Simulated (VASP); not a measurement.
# Core-hole spectrum of LiCuO2

Wanted: the near-edge structure of LiCuO2. The cell has space group C2/m, a computed entry that need not be the common form of this compound. The start is a computed cell from the Materials Project.

Main program and level: VASP 6.6.1; LDA, DFT+U (Cu d 7 eV), spin-polarised from an antiferromagnetic start; plane waves and PAW (O, Cu, O, Li_sv), in the first sound run; inputs show where later runs differ.

Most raw output is cut from this account.

## (1) The starting structure

Symmetry: C2/m, No. 12, monoclinic system. The conventional cell has a = 5.706 Å, b = 2.697 Å, c = 5.512 Å, α = 90.00°, β = 119.43°, γ = 90.00°. Nearest to O lie 2 Cu at 1.83 Å and 3 Li at 2.11 to 2.12 Å. Nearest to Cu lie 4 O at 1.83 Å. Li has 6 O at 2.11 to 2.12 Å nearest. Farther neighbours and most contacts between anions are not listed.

Coordinates:

```xyz
16
Lattice="0.1443 1.3486 4.8005 0.0000 -5.3943 0.0000 5.7058 0.0000 0.0000" Properties=species:S:1:pos:R:3 pbc="T T T"
O     2.5995   -2.6971    1.2104
Cu    0.0000   -2.6971    0.0000
Cu    0.0000    0.0000    0.0000
Cu    2.8529   -4.0457    0.0000
Cu    2.8529   -1.3486    0.0000
O     2.5995    0.0000    1.2104
O     5.4524   -4.0457    1.2104
O     5.4524   -1.3486    1.2104
O     0.3977   -2.6971    3.5901
O     0.3977    0.0000    3.5901
O     3.2506   -4.0457    3.5901
O     3.2506   -1.3486    3.5901
Li    4.3515   -2.6971    2.4002
Li    4.3515    0.0000    2.4002
Li    1.4986   -4.0457    2.4002
Li    1.4986   -1.3486    2.4002
```

## (2) Supercell without a hole

The cell without a hole gives, with ICORELEVEL = 1, the Kohn-Sham core levels of the initial state. It is a supercell, which puts a hole 5.0 Å from its nearest image.

The input, INCAR:

```
SYSTEM = LiCuO2
PREC = Accurate
ENCUT = 500
EDIFF = 1E-05
NELM = 100
ISMEAR = 0
SIGMA = 0.05
LREAL = .FALSE.
ALGO = Normal
GGA = CA
NBANDS = 76
ISPIN = 2
MAGMOM = 0 1 1 -1 -1 0 0 0 0 0 0 0 0 0 0 0
LDAU = .TRUE.
LDAUTYPE = 2
LDAUL = -1 2 -1 -1
LDAUU = 0 7 0 0
LDAUJ = 0 0 0 0
LDAUPRINT = 1
LASPH = .TRUE.
LMAXMIX = 4
LWAVE = .FALSE.
LCHARG = .FALSE.
KPAR = 2
NCORE = 4
ICORELEVEL = 1
```

The input, POSCAR:

```
LiCuO2
1.0
    0.1442853166      1.3485729266      4.8004951112
    0.0000000000     -5.3942917064      0.0000000000
    5.7058163214      0.0000000000      0.0000000000
O Cu O Li
1 4 7 4
Direct
    0.2521442000      0.5630360500      0.4492049500
    0.0000000000      0.5000000000      0.0000000000
    0.0000000000      0.0000000000      0.0000000000
    0.0000000000      0.7500000000      0.5000000000
    0.0000000000      0.2500000000      0.5000000000
    0.2521442000      0.0630360500      0.4492049500
    0.2521442000      0.8130360500      0.9492049500
    0.2521442000      0.3130360500      0.9492049500
    0.7478558000      0.6869639500      0.0507950500
    0.7478558000      0.1869639500      0.0507950500
    0.7478558000      0.9369639500      0.5507950500
    0.7478558000      0.4369639500      0.5507950500
    0.5000000000      0.6250000000      0.7500000000
    0.5000000000      0.1250000000      0.7500000000
    0.5000000000      0.8750000000      0.2500000000
    0.5000000000      0.3750000000      0.2500000000
```

The input, KPOINTS:

```
Automatic mesh
0
Gamma
3 3 3
0 0 0
```

PAW data sets: O, Cu, O and Li_sv (PBE family, release 64).

Command:

```bash
$ mpirun -np 8 vasp_std
```

The job ended after 23 s (8 MPI ranks of Intel Xeon 6975P-C (Granite Rapids), shared host; peak memory 1.4 GiB).

The magnetic state follows from one typed start and may not be the lowest. The PAW data sets were made with PBE, though LDA sets exist; this is a small mismatch.

Numbers from this step:

* free energy (TOTEN): -82.6339 eV
* Fermi energy: 2.799 eV
* pressure: -9.935 GPa

## (3) K edge, Wyckoff site O i, full hole

This step: supercell core-hole method, LDA, full hole, spin-polarised from an antiferromagnetic start, DFT+U (Cu d 7 eV); plane waves and PAW (O, Cu, O, Li_sv) (VASP 6.6.1).

One core electron is taken from the first atom, which POSCAR lists as a species of its own, and NELECT stays that of the neutral valence shell, so the cell is charged against a background. NBANDS covers the range above the edge. The first density still holds the charge taken from the core, which is what the BRMIX lines of the log report.

Changes to INCAR since step 2:

```diff
@@ -3,3 +3,3 @@
 ENCUT = 500
-EDIFF = 1E-05
+EDIFF = 1E-06
 NELM = 100
@@ -10,3 +10,3 @@
 GGA = CA
-NBANDS = 76
+NBANDS = 136
 ISPIN = 2
@@ -24,3 +24,10 @@
 KPAR = 2
-NCORE = 4
-ICORELEVEL = 1
+ICORELEVEL = 2
+CLNT = 1
+CLN = 1
+CLL = 0
+CLZ = 1
+CH_LSPEC = .TRUE.
+CH_NEDOS = 1500
+CH_SIGMA = 0.5
+NELECT = 104
```

POSCAR is that of step 2.

KPOINTS is that of step 2.

Command:

```bash
$ mpirun -np 8 vasp_std
```

It took 52 s on 8 MPI ranks; peak memory 1.9 GiB; 6.8 min of CPU time.

This step gave:

```
free energy (TOTEN)                               : -228.2274 eV
energy at zero smearing                           : -228.2247 eV
Fermi energy                                      : 2.308 eV
moment of the cell, from the last line of the log : -0.1308 μB
```

The imaginary dielectric function times 10^5 has structure finer than the step of the table below, so its rows give means over 1 eV, whole bins alone (the curve runs from 513 to 558 eV). Peaks (eV: height): xx 524.3: 38.3, 529.4: 26.8, 543.4: 17.0; yy 518.1: 35.4, 524.6: 14.3, 528.0: 32.0, 530.9: 28.1, 537.3: 15.5, 552.1: 11.3; zz 517.7: 33.7, 523.7: 10.7, 527.5: 24.7, 529.4: 26.6, 534.0: 42.0, 549.0: 11.0.

Smoothed further by a Gaussian, to a width of roughly 1 to 1.2 eV in all; heights scale with one over the cell volume; the energy axis is the program's own, and the fall at its high end is where NBANDS ends. Table of imaginary dielectric function times 10^5 by photon energy; means over each step:

```
photon energy (eV)       xx       yy       zz
               514        0        0        0
               515  0.00294  0.00308  0.00851
               516    0.262    0.689     1.39
               517     1.45     12.3     17.7
               518     1.40     32.4     28.8
               519    0.528     14.0     6.52
               520   0.0419    0.712    0.175
               521  0.00499  0.00532   0.0326
               522    0.397    0.312     1.03
               523     6.90     3.62     6.92
               524     31.6     10.4     9.85
               525     22.0     11.7     5.26
               526     8.75     14.1     7.91
               527     16.1     27.2     20.6
               528     23.3     31.0     21.6
               529     25.7     21.7     23.4
               530     22.1     21.9     22.8
               531     14.9     26.6     17.1
               532     12.7     23.1     18.4
               533     8.30     18.4     22.2
               534     3.71     9.29     38.2
               535     4.39     13.8     20.6
               536     6.45     13.4     11.8
               537     8.06     14.9     11.7
               538     8.07     13.4     8.38
               539     9.66     9.57     4.54
               540     11.7     7.14     4.91
               541     10.6     6.09     6.41
               542     10.8     5.93     5.73
               543     15.3     5.74     8.44
               544     15.8     7.01     8.36
               545     15.2     7.10     7.58
               546     15.5     8.09     9.49
               547     15.8     7.83     9.97
               548     13.2     8.36     9.86
               549     8.05     7.38     10.6
               550     7.27     9.63     8.72
               551     7.56     10.4     7.84
               552     8.82     11.1     7.07
               553     6.31     8.61     3.86
               554     1.29     2.10    0.881
               555   0.0328   0.0736   0.0338
               556   7.6e-5   2.3e-4   1.1e-4
```

The smoothed xx curve reaches a tenth of its top at about 523 eV.

## (4) K edge, Wyckoff site O i, no hole

This step: supercell core-hole method, LDA, no hole, spin-polarised from an antiferromagnetic start, DFT+U (Cu d 7 eV); plane waves and PAW (O, Cu, O, Li_sv) (VASP 6.6.1).

With CLZ = 0 the final states feel no hole, which shows what the hole does. NBANDS covers the range above the edge.

Changes to INCAR since step 3:

```diff
@@ -28,3 +28,3 @@
 CLL = 0
-CLZ = 1
+CLZ = 0
 CH_LSPEC = .TRUE.
@@ -32,2 +32 @@
 CH_SIGMA = 0.5
-NELECT = 104
```

POSCAR is that of step 3.

KPOINTS is that of step 3.

Command:

```bash
$ mpirun -np 8 vasp_std
```

It took 38 s on 8 MPI ranks; peak memory 1.8 GiB.

This step gave:

| Item | Value |
| --- | --- |
| free energy (TOTEN) | -82.6339 eV |
| Fermi energy | 2.713 eV |
| pressure | -9.860 GPa |

The imaginary dielectric function times 10^5 has structure finer than the step of the table below, so its rows give means over 1 eV, whole bins alone (the curve runs from 514 to 559 eV). Peaks (eV: height): xx 518.4: 5.13, 524.7: 40.5, 529.7: 36.6, 547.5: 20.0; yy 518.7: 78.2, 528.3: 30.5, 532.7: 38.0; zz 518.5: 96.6, 534.8: 47.2.

Smoothed further by a Gaussian, to a width of roughly 1 to 1.2 eV in all; heights scale with one over the cell volume; the energy axis is the program's own, and the fall at its high end is where NBANDS ends. Imaginary dielectric function times 10^5 against photon energy; means over each step:

```
photon energy (eV)       xx      yy      zz
               515        0       0       0
               516   0.0105  0.0115  0.0624
               517    0.780    2.53    6.22
               518     4.17    40.9    62.2
               519     2.86    66.8    61.1
               520    0.197    15.3    4.59
               521  0.00204   0.266  0.0271
               522    0.240   0.126   0.670
               523     4.27    2.54    5.44
               524     24.7    8.57    12.0
               525     33.9    9.80    9.83
               526     12.7    8.16    4.43
               527     14.7    19.0    11.7
               528     21.9    27.8    20.4
               529     29.5    25.5    20.6
               530     33.8    21.8    25.1
               531     24.5    30.2    20.8
               532     20.6    30.2    20.3
               533     15.6    32.1    17.3
               534     6.21    14.7    30.1
               535     5.51    17.5    41.8
               536     6.66    16.1    23.5
               537     9.01    19.3    22.2
               538     8.66    19.6    16.0
               539     9.80    14.2    8.11
               540     11.8    11.6    6.33
               541     11.1    8.68    8.26
               542     10.6    7.59    6.91
               543     14.5    7.52    9.92
               544     16.8    8.32    9.53
               545     16.6    8.16    8.23
               546     17.6    8.69    10.0
               547     18.7    8.59    10.9
               548     17.4    9.41    10.5
               549     10.8    7.17    11.5
               550     9.08    8.57    9.94
               551     8.62    9.28    8.76
               552     9.57    10.2    7.89
               553     6.85    7.40    4.07
               554     1.42    1.74   0.857
               555   0.0340  0.0493  0.0325
               556   6.4e-5  9.6e-5  9.7e-5
```

The smoothed xx curve reaches a tenth of its top at about 518 eV.

## (5) Summary

This step: supercell core-hole method, LDA; plane waves and PAW (VASP 6.6.1).

This step runs nothing: it gathers the runs above.

Core-hole runs:

```
site       hole  cost (core minutes)
 O i  full hole                 6.93
 O i    no hole                 5.07
```

## (6) Results

```json
{
 "K edge of O i, full hole": "xx reaches a tenth of its top at 522.85 eV on the program's axis; share within the next 5 eV of the next 20 eV: 34 %",
 "K edge of O i, no hole": "xx reaches a tenth of its top at 517.89 eV on the program's axis; share within the next 5 eV of the next 20 eV: 3 %"
}
```

What this shows: The O K edge, for light polarised along x, reaches a tenth of its top at 522.85 eV on the program's axis. That mark passes over any weaker pre-edge, and only dipole transitions enter. In the charged run (full hole) weight just under or at the onset may be a state bound to the hole or the highest filled band counted as a final state; this wasn't checked, so onset and share of that run are in doubt. With the full hole the gap of the cell closes. Share of the first 20 eV of absorption, for light polarised along x, that lies within 5 eV of each run's own onset: 3 % with no hole and 34 % with full hole. One site of the element was run (Wyckoff letter i). With 16 atoms and a 3×3×3 mesh the peak shapes still carry the imprint of the mesh, and the holes are close enough to feel one another. The fall at the high end is where NBANDS ends. The other core electrons stay frozen, so neither the program's energy axis nor the change of TOTEN is an excitation energy; spectra are aligned at the onset when set beside measurement. The given cell is kept, although it stands at -9.9 GPa at LDA and ENCUT = 500 eV, which holds the mismatch of the given cell with this functional, any error of the entry itself and any basis-set error. The atoms weren't relaxed and carry forces of up to 0.68 eV/Å at LDA in the cell without a hole, so the numbers belong to the given coordinates, and a relaxation would change them. All of it rests on one antiferromagnetic start, which may not be the order of the real compound, and on the typed U. Not tabulated here, as repeats of values shown or as unfit to read for their mesh, reference level or band range: gaps (K edge, supercell without a hole); pressures of a box with vacuum or a charge (K edge).

[Lines on the potential files, build, host, timing and source positions are cut from VASP's logs without a mark.]

[Logs are printed without paths, hosts, clocks, repeated set-up lines and the standing remarks that a program may print on its own settings, such as how far it seeks lower states.]

[Hosts, paths, dates, database ids (printed as entryN), source tags and the programs' standing remarks are cut or masked in the printed files.]
